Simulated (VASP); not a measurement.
# A VASP study of MgHgO2 (PBE): structure first, properties next, part 2 of 2

Aim: relax MgHgO2, then compute properties on the relaxed cell. The cell is invented: it takes the structure of a Materials Project entry for BaSrO2 (space group 123 there), with some of its atoms replaced by other elements, volume scaled by an estimate. It may not be a known or stable phase.

VASP 6.6.1, plane waves and PAW; the level of theory is named at each step.

So far. Step 6 (Density of states (PBE)): The finer mesh and the other smearing move the Fermi level by -0.06 eV from the 8×8×6 run, one measure of the sampling error in the zero of the bands above. Of the states within 0.3 eV of the Fermi level, the largest shares in the PAW spheres are O p 53 % and Hg d 26 %. The rest lies in smaller channels or between the spheres. Step 7 (Band structure (PBE + SOC)): There is no gap at this level.

## (8) Band structure (r2SCAN)

This step: r2SCAN; plane waves and PAW (Hg, Mg, O); invented cell (VASP 6.6.1).

Levels along the symmetry lines show where the bands peak and cross; KPOINTS_OPT computes them in the converged potential. r2SCAN adds the kinetic-energy density, costs more than a GGA and is run with LASPH.

INCAR

```
SYSTEM = MgHgO2
PREC = Accurate
ENCUT = 520
EDIFF = 1E-06
NELM = 100
ISMEAR = 0
SIGMA = 0.05
LREAL = .FALSE.
ALGO = Normal
METAGGA = R2SCAN
LASPH = .TRUE.
NBANDS = 27
LORBIT = 11
LWAVE = .FALSE.
LCHARG = .FALSE.
KPAR = 2
```

POSCAR

```
MgHgO2
1.0
    3.3285917609      0.0000000000      0.0000000000
    0.0000000000      3.3285917609      0.0000000000
    0.0000000000      0.0000000000      4.6680477261
Hg Mg O
1 1 2
Direct
    0.0000000000      0.0000000000      0.0000000000
    0.5000000000      0.5000000000      0.5000000000
    0.5000000000      0.5000000000      0.0000000000
    0.0000000000      0.0000000000      0.5000000000
```

KPOINTS

```
Automatic mesh
0
Gamma
8 8 6
0 0 0
```

KPOINTS_OPT

```
Line mode
16
Line-mode
Reciprocal
  0.00000000   0.00000000   0.00000000 GAMMA
  0.00000000   0.50000000   0.00000000 X

  0.00000000   0.50000000   0.00000000 X
  0.50000000   0.50000000   0.00000000 M

  0.50000000   0.50000000   0.00000000 M
  0.00000000   0.00000000   0.00000000 GAMMA

  0.00000000   0.00000000   0.00000000 GAMMA
  0.00000000   0.00000000   0.50000000 Z

  0.00000000   0.00000000   0.50000000 Z
  0.00000000   0.50000000   0.50000000 R

  0.00000000   0.50000000   0.50000000 R
  0.50000000   0.50000000   0.50000000 A

  0.50000000   0.50000000   0.50000000 A
  0.00000000   0.00000000   0.50000000 Z

  0.00000000   0.50000000   0.00000000 X
  0.00000000   0.50000000   0.50000000 R

  0.50000000   0.50000000   0.00000000 M
  0.50000000   0.50000000   0.50000000 A
```

Potentials, in the order of the species: Hg, Mg and O (PBE family, release 64).

Launch:

```console
mpirun -np 2 vasp_std
```

It took 4.1 min on 2 MPI ranks of AMD EPYC 9R14 (Zen 4), shared host; peak memory 0.48 GiB.

The PAW data sets were made with PBE, which is usual practice but a small mismatch for other functionals. At this level the cell is under a tension of 4.1 GPa, so at these settings it is away from equilibrium.

This step gave:

| Item | Value |
| --- | --- |
| electronic steps | 14 |
| bands | 27 |
| irreducible k points | 60 |
| free energy (TOTEN) | -70.8780 eV |
| energy at zero smearing | -70.8776 eV |
| Fermi energy | 3.202 eV |
| pressure | -4.105 GPa |

Electronic bands along the path, in eV, zero at the Fermi level; # counts the bands kept:

```csv
point,#8,#9,#10,#11,#12,#13,#14
Γ,-3.36,-2.41,-2.37,-2.37,-1.46,4.16,8.54
0.47 of the way,-3.74,-2.83,-2.46,-1.42,1.09,5.38,8.15
X,-3.75,-2.69,-2.61,-0.11,4.22,5.12,7.86
0.47 of the way,-3.61,-3.10,-2.89,-1.64,3.21,5.84,8.26
M,-3.41,-3.32,-3.30,-3.30,1.38,5.70,8.45
0.47 of the way,-3.94,-2.86,-2.68,-2.68,2.90,6.02,8.53
Γ,-3.36,-2.41,-2.37,-2.37,-1.46,4.16,8.54
0.47 of the way,-3.18,-3.18,-2.36,-2.36,0.43,4.29,8.67
Z,-2.98,-2.98,-2.35,-2.35,2.64,3.71,8.68
0.47 of the way,-2.80,-2.31,-1.53,-0.90,3.16,4.21,8.29
R,-2.51,-2.26,-0.11,0.07,4.24,4.38,5.77
0.47 of the way,-2.89,-2.86,-1.88,-0.59,5.04,5.85,6.05
A,-3.61,-3.41,-3.41,-2.42,4.18,7.41,7.79
0.53 of the way,-3.09,-2.90,-2.66,-0.03,4.07,5.11,7.98
Z,-2.98,-2.98,-2.35,-2.35,2.64,3.71,8.68
jump to X,-3.75,-2.69,-2.61,-0.11,4.22,5.12,7.86
0.53 of the way,-2.59,-2.45,-1.08,-0.11,4.31,4.68,6.29
R,-2.51,-2.26,-0.11,0.07,4.24,4.38,5.77
jump to M,-3.41,-3.32,-3.30,-3.30,1.38,5.70,8.45
0.53 of the way,-3.49,-3.35,-3.35,-2.66,2.76,6.50,8.09
A,-3.61,-3.41,-3.41,-2.42,4.18,7.41,7.79
```

Of the projections kept (Hg, Mg, O), the largest for each band there; the rest of the weight can lie on other orbitals:

```csv
point,#8,#9,#10,#11,#12,#13,#14
Γ,O 0.91,O 0.97,O 0.98,O 0.98,Hg 0.69,Mg 0.54,O 0.72
X,Hg 0.77,O 0.97,O 0.71,O 0.65,O 0.59,O 0.55,Mg 0.44
M,O 0.88,O 0.96,O 0.93,O 0.93,Hg 0.96,Mg 0.91,O 0.71
Γ,O 0.91,O 0.97,O 0.98,O 0.98,Hg 0.69,Mg 0.54,O 0.72
Z,O 0.92,O 0.92,O 0.85,O 0.85,O 0.59,O 0.64,Mg 1.00
R,O 0.89,O 0.87,O 0.65,O 0.66,Hg 0.65,Hg 0.39,O 0.58
```

There is no gap at this level.

## (9) Electric field gradients (PBE)

This step: PBE; plane waves and PAW (Hg, Mg, O); invented cell (VASP 6.6.1).

Field gradients probe how far the charge around each nucleus departs from cubic symmetry; LASPH keeps the non-spherical terms inside the spheres.

INCAR

```
SYSTEM = MgHgO2
PREC = Accurate
ENCUT = 520
EDIFF = 1E-07
NELM = 100
ISMEAR = 0
SIGMA = 0.05
LREAL = .FALSE.
ALGO = Normal
GGA = PE
NBANDS = 19
LORBIT = 11
LWAVE = .FALSE.
LCHARG = .FALSE.
KPAR = 2
LEFG = .TRUE.
LASPH = .TRUE.
```

POSCAR is that of step 8.

KPOINTS is that of step 8.

Launch:

```console
mpirun -np 2 vasp_std
```

Elapsed: 24 s, on 2 MPI ranks; peak memory 0.38 GiB; 46 s of CPU time.

Numbers from this step:

| Item | Value |
| --- | --- |
| electronic steps | 15 |
| bands | 19 |
| free energy (TOTEN) | -16.39 eV |
| energy at zero smearing | -16.39 eV |
| Fermi energy | 3.417 eV |
| pressure | 0.05638 GPa |

Electric field gradients, by row:

```csv
atom,Vxx (V/Å²),Vyy (V/Å²),Vzz (V/Å²),asymmetry
Hg1,7.901,7.901,-15.8,0
Mg2,0.233,0.233,-0.466,0
O3,21.02,21.02,-42.05,0
O4,-24.64,-24.64,49.27,0
```

The largest gradient, 49.27 V/Å², sits on O4; times the quadrupole moment of a nucleus that has one, it gives the coupling that NMR and NQR see.

## (10) What came out

```json
{"relaxed volume": "12.93 Å³/atom", "relaxed conventional cell a, b, c": "3.329, 3.329, 4.668 Å", "space group after relaxing, within 0.02 Å": "P4/mmm (No. 123)", "band gap": "none, a metal", "DOS at the Fermi level": "0.817 states/eV/cell", "band gap (PBE + SOC)": "none, a metal", "band gap (r2SCAN)": "none, a metal", "largest field gradient Vzz": "49.27 V/Å² on O4"}
```

In words: With PBE, MgHgO2 relaxes to 12.93 Å³/atom in space group P4/mmm (held by the symmetry of the run) and comes out as a metal. Band structure (PBE): Of the bands kept, 2 cross the Fermi level on this path. Band structure (PBE + SOC): Of the bands kept, 6 cross the Fermi level on this path (spinor bands, one electron each). Band structure (r2SCAN): Of the bands kept, 2 cross the Fermi level on this path. The other levels ran on the cell relaxed with PBE, and without spin-orbit coupling unless named. LASPH was switched on together with spin-orbit coupling, so shifts put down to the coupling hold both changes. No search among competing phases was made. All values are for a static lattice at zero temperature.

[Lines on the potential files, build, host, timing and source positions are cut from VASP's logs without a mark.]

[Logs are printed without paths, hosts, clocks, repeated set-up lines and the standing remarks that a program may print on its own settings, such as how far it seeks lower states.]

[Hosts, paths, dates, database ids (printed as entryN), source tags and the programs' standing remarks are cut or masked in the printed files.]

[A measured line is paired with the nearest computed mode of its activity, which favours agreement.]

[In band tables of VASP the shares of atoms and orbitals are scaled to a sum of 1 inside the atoms' spheres.]
